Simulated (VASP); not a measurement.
# YTiGe (P4/nmm) in VASP: a series of runs

Runs on YTiGe. Level: PBEsol. Tasks: single point.

Program: VASP 6.6.1. These are calculated values, not measurements. Logs are shortened: lines on timing, memory, paths and dates and some standing lists are left out, and cuts for length are marked.

## (1) The cell of the first run

It takes space group P4/nmm (No. 129, tetragonal). Conventional cell: a = 4.049 Å, b = 4.049 Å, c = 7.630 Å, α = 90.00°, β = 90.00°, γ = 90.00°. Y (site symmetry 4mm) has 5 Ge at 2.94 to 3.06 Å and 4 Ti at 3.30 Å and 8 Y at 3.74 to 4.05 Å within 4.1 Å. Within 3.7 Å of Ti (site symmetry -4m2) lie 4 Ge at 2.82 Å and 4 Ti at 2.86 Å and 4 Y at 3.30 Å. Ge (site symmetry 4mm) has 4 Ti at 2.82 Å and 5 Y at 2.94 to 3.06 Å within 3.7 Å.

## (2) Single point, PBEsol

The input, INCAR:

```
PREC = Accurate ; ENCUT = 520
EDIFF = 1E-7 ; ISMEAR = 1
SIGMA = 0.2 ; LREAL = F
LASPH = T ; NELM = 60
ALGO = Normal ; ISIF = 2
LWAVE = F ; LCHARG = F
GGA = PS ; NBANDS = 46
```

The input, KPOINTS:

```
Automatic mesh
0
Gamma
  7 7 4
  0 0 0.5
```

The input, POSCAR:

```
YTiGe
1.0
    4.0490000000      0.0000000000      0.0000000000
    0.0000000000      4.0490000000      0.0000000000
    0.0000000000      0.0000000000      7.6300000000
Y Ti Ge
2 2 2
Direct
    0.5000000000      0.0000000000      0.6580000000
    0.0000000000      0.5000000000      0.3420000000
    0.0000000000      0.0000000000      0.0000000000
    0.5000000000      0.5000000000      0.0000000000
    0.5000000000      0.0000000000      0.2570000000
    0.0000000000      0.5000000000      0.7430000000
```

Potentials or basis: VASP PAW PBE potentials, release 64 (Y_sv, Ti_sv, Ge_d).

On the command line:

```sh
cat potpaw_PBE.64/Y_sv/POTCAR potpaw_PBE.64/Ti_sv/POTCAR potpaw_PBE.64/Ge_d/POTCAR > POTCAR
mpirun -np 1 vasp_std > vasp.out
```

OUTCAR:

```text
PREC = Accurate
   ENCUT = 520
   EDIFF = 1E-7
   ISMEAR = 1
   LREAL = F
   LASPH = T
   NELM = 60
   ISIF = 2
   GGA = PS

 ion  position               nearest neighbor table
   1  0.500  0.000  0.658-   6 2.94   6 2.94   6 2.94   6 2.94   5 3.06   3 3.30   3 3.30   4 3.30
                             4 3.30   2 3.74   2 3.74   2 3.74   2 3.74
   2  0.000  0.500  0.342-   5 2.94   5 2.94   5 2.94   5 2.94   6 3.06   3 3.30   4 3.30   4 3.30
                             3 3.30   1 3.74   1 3.74   1 3.74   1 3.74
   3  0.000  0.000  0.000-   5 2.82   6 2.82   6 2.82   5 2.82   4 2.86   4 2.86   4 2.86   4 2.86
                             1 3.30   2 3.30   2 3.30   1 3.30
   4  0.500  0.500  0.000-   5 2.82   6 2.82   5 2.82   6 2.82   3 2.86   3 2.86   3 2.86   3 2.86
                             2 3.30   1 3.30   2 3.30   1 3.30
   5  0.500  0.000  0.257-   3 2.82   4 2.82   4 2.82   3 2.82   2 2.94   2 2.94   2 2.94   2 2.94
                             1 3.06
   6  0.000  0.500  0.743-   3 2.82   4 2.82   3 2.82   4 2.82   1 2.94   1 2.94   1 2.94   1 2.94
                             2 3.06

  LATTYP: Found a simple tetragonal cell.
 ALAT       =     4.0490000000
 C/A-ratio  =     1.8844159052

  Lattice vectors:

 A1 = (   4.0490000000,   0.0000000000,   0.0000000000)
 A2 = (   0.0000000000,   4.0490000000,   0.0000000000)
 A3 = (   0.0000000000,   0.0000000000,   7.6300000000)

Analysis of symmetry for initial positions (statically):
=====================================================================
 Subroutine PRICEL returns:
 Original cell was already a primitive cell.

 Routine SETGRP: Setting up the symmetry group for a
 simple tetragonal supercell.

 Subroutine GETGRP returns: Found 16 space group operations
 (whereof  8 operations were pure point group operations)
 out of a pool of 16 trial point group operations.

The static configuration has the point symmetry D_2d.
 The point group associated with its full space group is D_4h.

Analysis of symmetry for dynamics (positions and initial velocities):
=====================================================================
 Subroutine PRICEL returns:
 Original cell was already a primitive cell.

 Routine SETGRP: Setting up the symmetry group for a
 simple tetragonal supercell.

 Subroutine GETGRP returns: Found 16 space group operations
 (whereof  8 operations were pure point group operations)
 out of a pool of 16 trial point group operations.

The dynamic configuration has the point symmetry D_2d.
 The point group associated with its full space group is D_4h.

 Subroutine INISYM returns: Found 16 space group operations
 (whereof  8 operations are pure point group operations),
 and found     1 'primitive' translations
[... 104 lines left out ...]
   ISIF   =      2    stress and relaxation
   ISYM   =      2    0-nonsym 1-usesym 2-fastsym
   POTIM  = 0.5000    time-step for ionic-motion
   TEBEG  =    0.0;   TEEND  =   0.0 temperature during run
   PSTRESS=    0.0 pullay stress
   NELECT =      74.0000    total number of electrons
   NUPDOWN=      -1.0000    fix difference up-down
   EMIN   =  10.00;   EMAX   =-10.00  energy-range for DOS
   EFERMI =   0.00;   METHOD = LEGACY
   ISMEAR =     1;   SIGMA  =   0.20  broadening in eV -4-tet -1-fermi 0-gaus
   EFERMI_NEDOS =   21; number of points for ismear=-14 and -15
   IALGO  =     38    algorithm
   IMIX   =      4    mixing-type and parameters
     AMIX     =   0.40;   BMIX     =  1.00
     AMIX_MAG =   1.60;   BMIX_MAG =  1.00
  volume/ion in A,a.u.               =      20.85       140.69
  Fermi-wavevector in a.u.,A,eV,Ry     =   1.374291  2.597033 25.696994  1.888676
  Thomas-Fermi vector in A             =   2.499731
   LORBIT       =      0    0 simple, 1 ext, 2 COOP (PROOUT), +10 PAW based schemes
   GGA     = PS    functional components
   LHFCALC =     F    Hartree Fock is set to
   AEXX    =    0.0000 exact exchange contribution
   IVDW    =     0    specifies the selected vdW correction
   LEPSILON=     F    determine dielectric tensor
   LRPA    =     F    only Hartree local field effects (RPA)
 non-spin polarized calculation
 Methfessel and Paxton  Order N= 1 SIGMA  =   0.20
  energy-cutoff  :      520.00
  volume of cell :      125.09
 maximum number of plane-waves:      3393
 NGX is ok and might be reduce to    30
   NGX = 15   NGY = 15   NGZ = 29

 number of electron      73.9999967 magnetization

 Free energy of the ion-electron system (eV)
  ---------------------------------------------------
  ext. energy  EPLUGINS =         0.00000000
  ---------------------------------------------------
  free energy    TOTEN  =       -44.64272027 eV

  energy without entropy =      -44.65070044  energy(sigma->0) =      -44.64538033

 E-fermi :   5.6679     XC(G=0): -11.0218

 val. band max:        5.6639420436   @ k =   0.2857   0.2857   0.3750
 cond. band min:       5.7122401940   @ k =   0.4286   0.2857   0.3750
 fundamental gap:      0.0482981504
 Fermi energy:         5.6679407096

 k-point     1 :       0.0000    0.0000    0.1250
  band No.  band energies     occupation
      1     -50.8296      2.00000
      2     -50.7319      2.00000
      3     -36.3604      2.00000
      4     -36.3334      2.00000
      5     -27.2879      2.00000
      6     -27.2879      2.00000
[... 969 lines left out ...]
     45       8.6321     -0.00000
     46       9.1201     -0.00000

------------------------ aborting loop because EDIFF is reached ----------------------------------------

  FORCE on cell =-STRESS in cart. coord.  units (eV):
  Direction    XX          YY          ZZ          XY          YZ          ZX
  --------------------------------------------------------------------------------------
  -------------------------------------------------------------------------------------
  Total       -2.2186508     -2.2186508     -2.0613455      0.0000000      0.0000000     -0.0000000
  in kB      -28.4170801    -28.4170801    -26.4022713      0.0000000      0.0000000     -0.0000000
  external PRESSURE =     -27.7454772 kB  Pullay stress =       0.0000000 kB

 VOLUME and BASIS-vectors are now :
 -----------------------------------------------------------------------------
  energy-cutoff  :      520.00
  volume of cell :      125.09
      direct lattice vectors                 reciprocal lattice vectors
     4.049000000  0.000000000  0.000000000     0.246974562  0.000000000  0.000000000
     0.000000000  4.049000000  0.000000000     0.000000000  0.246974562  0.000000000
     0.000000000  0.000000000  7.630000000     0.000000000  0.000000000  0.131061599

 POSITION                                       TOTAL-FORCE (eV/Angst)
 -----------------------------------------------------------------------------------
      2.02450      0.00000      5.02054        -0.000000      0.000000      0.038737
      0.00000      2.02450      2.60946        -0.000000     -0.000000     -0.038737
      0.00000      0.00000      0.00000        -0.000000      0.000000      0.000000
      2.02450      2.02450      0.00000         0.000000     -0.000000      0.000000
      2.02450      0.00000      1.96091         0.000000      0.000000     -0.682888
      0.00000      2.02450      5.66909        -0.000000     -0.000000      0.682888
 -----------------------------------------------------------------------------------
    total drift:                                0.000000      0.000000     -0.000000

  FREE ENERGIE OF THE ION-ELECTRON SYSTEM (eV)
  ---------------------------------------------------
  free  energy   TOTEN  =       -44.6427202672 eV

  energy  without entropy=      -44.6507004415  energy(sigma->0) =      -44.64538033
```

OSZICAR:

```text
N       E                     dE             d eps       ncg     rms          rms(c)
DAV:   1     0.886965260760E+03    0.88697E+03   -0.35293E+04  2204   0.309E+03
DAV:   2     0.109452328145E+03   -0.77751E+03   -0.75583E+03  1840   0.869E+02
DAV:   3    -0.334950764299E+02   -0.14295E+03   -0.13965E+03  2340   0.233E+02
[... 11 lines left out ...]
DAV:  15    -0.446427268362E+02   -0.25230E-05   -0.37405E-05  2704   0.439E-02    0.440E-02
DAV:  16    -0.446427198145E+02    0.70218E-05   -0.32247E-05  2500   0.356E-02    0.651E-03
DAV:  17    -0.446427199657E+02   -0.15120E-06   -0.18122E-06  2448   0.838E-03    0.309E-03
DAV:  18    -0.446427202685E+02   -0.30287E-06   -0.53980E-07  2058   0.468E-03    0.925E-04
DAV:  19    -0.446427202672E+02    0.13006E-08   -0.46360E-08  1256   0.189E-03
   1 F= -.44642720E+02 E0= -.44645380E+02  d E =0.798017E-02
```

Wall time 4.4 min (1 thread of Intel Xeon 8259CL, shared host); peak memory 0.3 GiB.

Results:

* Free energy: -44.6427 eV
* Pressure: -2.8 GPa
* Largest force: 0.683 eV/Å
* Band gap on the k mesh: zero (bands 37 and 38 overlap by 0.50 eV)

Forces in eV/Å, atoms in the order of the input:
```
Y    0.000  0.000  0.039
Y    0.000  0.000 -0.039
Ti   0.000  0.000  0.000
Ti   0.000  0.000  0.000
Ge   0.000  0.000 -0.683
Ge   0.000  0.000  0.683
```

Levels at points of the mesh, in eV from the Fermi level:
```tsv
k point	band 35	band 36	band 37	band 38	band 39	band 40
(0.00, 0.00, 0.12)	-0.67	-0.21	0.14	0.14	0.72	1.52
```

Caveat: the PAW data sets were made with another functional, which shifts forces and pressure a little.

## (3) Single point, PBEsol

The input, INCAR:

```
SYSTEM = YTiGe
PREC = Accurate
ENCUT = 520
EDIFF = 1E-7
ISMEAR = 1
SIGMA = 0.1
LREAL = .False.
LASPH = .True.
NELM = 60
ALGO = Normal
ISIF = 2
LWAVE = .False.
LCHARG = .False.
GGA = PS
NBANDS = 46
```

KPOINTS is that of step 2.

POSCAR is that of step 2.

Potentials or basis: VASP PAW PBE potentials, release 64 (Y_sv, Ti_sv, Ge_d).

On the command line:

```sh
cat potpaw_PBE.64/Y_sv/POTCAR potpaw_PBE.64/Ti_sv/POTCAR potpaw_PBE.64/Ge_d/POTCAR > POTCAR
mpirun -np 1 vasp_std > vasp.out
```

Wall time 4.6 min (1 thread of Intel Xeon 8259CL, shared host); peak memory 0.3 GiB.

The run converged. Its results:

* Free energy: -44.6469 eV
* Pressure: -2.8 GPa
* Largest force: 0.672 eV/Å
* Band gap on the k mesh: zero (bands 37 and 38 overlap by 0.50 eV)

Forces on the atoms (eV/Å):
```
Y    0.000  0.000  0.032
Y    0.000  0.000 -0.032
Ti   0.000  0.000  0.000
Ti   0.000  0.000  0.000
Ge   0.000  0.000 -0.672
Ge   0.000  0.000  0.672
```

Stress tensor (GPa, compression positive):
```
-2.83  0.00  0.00
 0.00 -2.83  0.00
 0.00  0.00 -2.61
```

Levels at points of the mesh, in eV from the Fermi level:
```tsv
k point	band 35	band 36	band 37	band 38	band 39	band 40
(0.00, 0.00, 0.12)	-0.68	-0.21	0.14	0.14	0.72	1.52
```

Caveat: the PAW data sets were made with another functional, which shifts forces and pressure a little.

The gap in the log of VASP goes by the Fermi energy; the results here count the filled bands.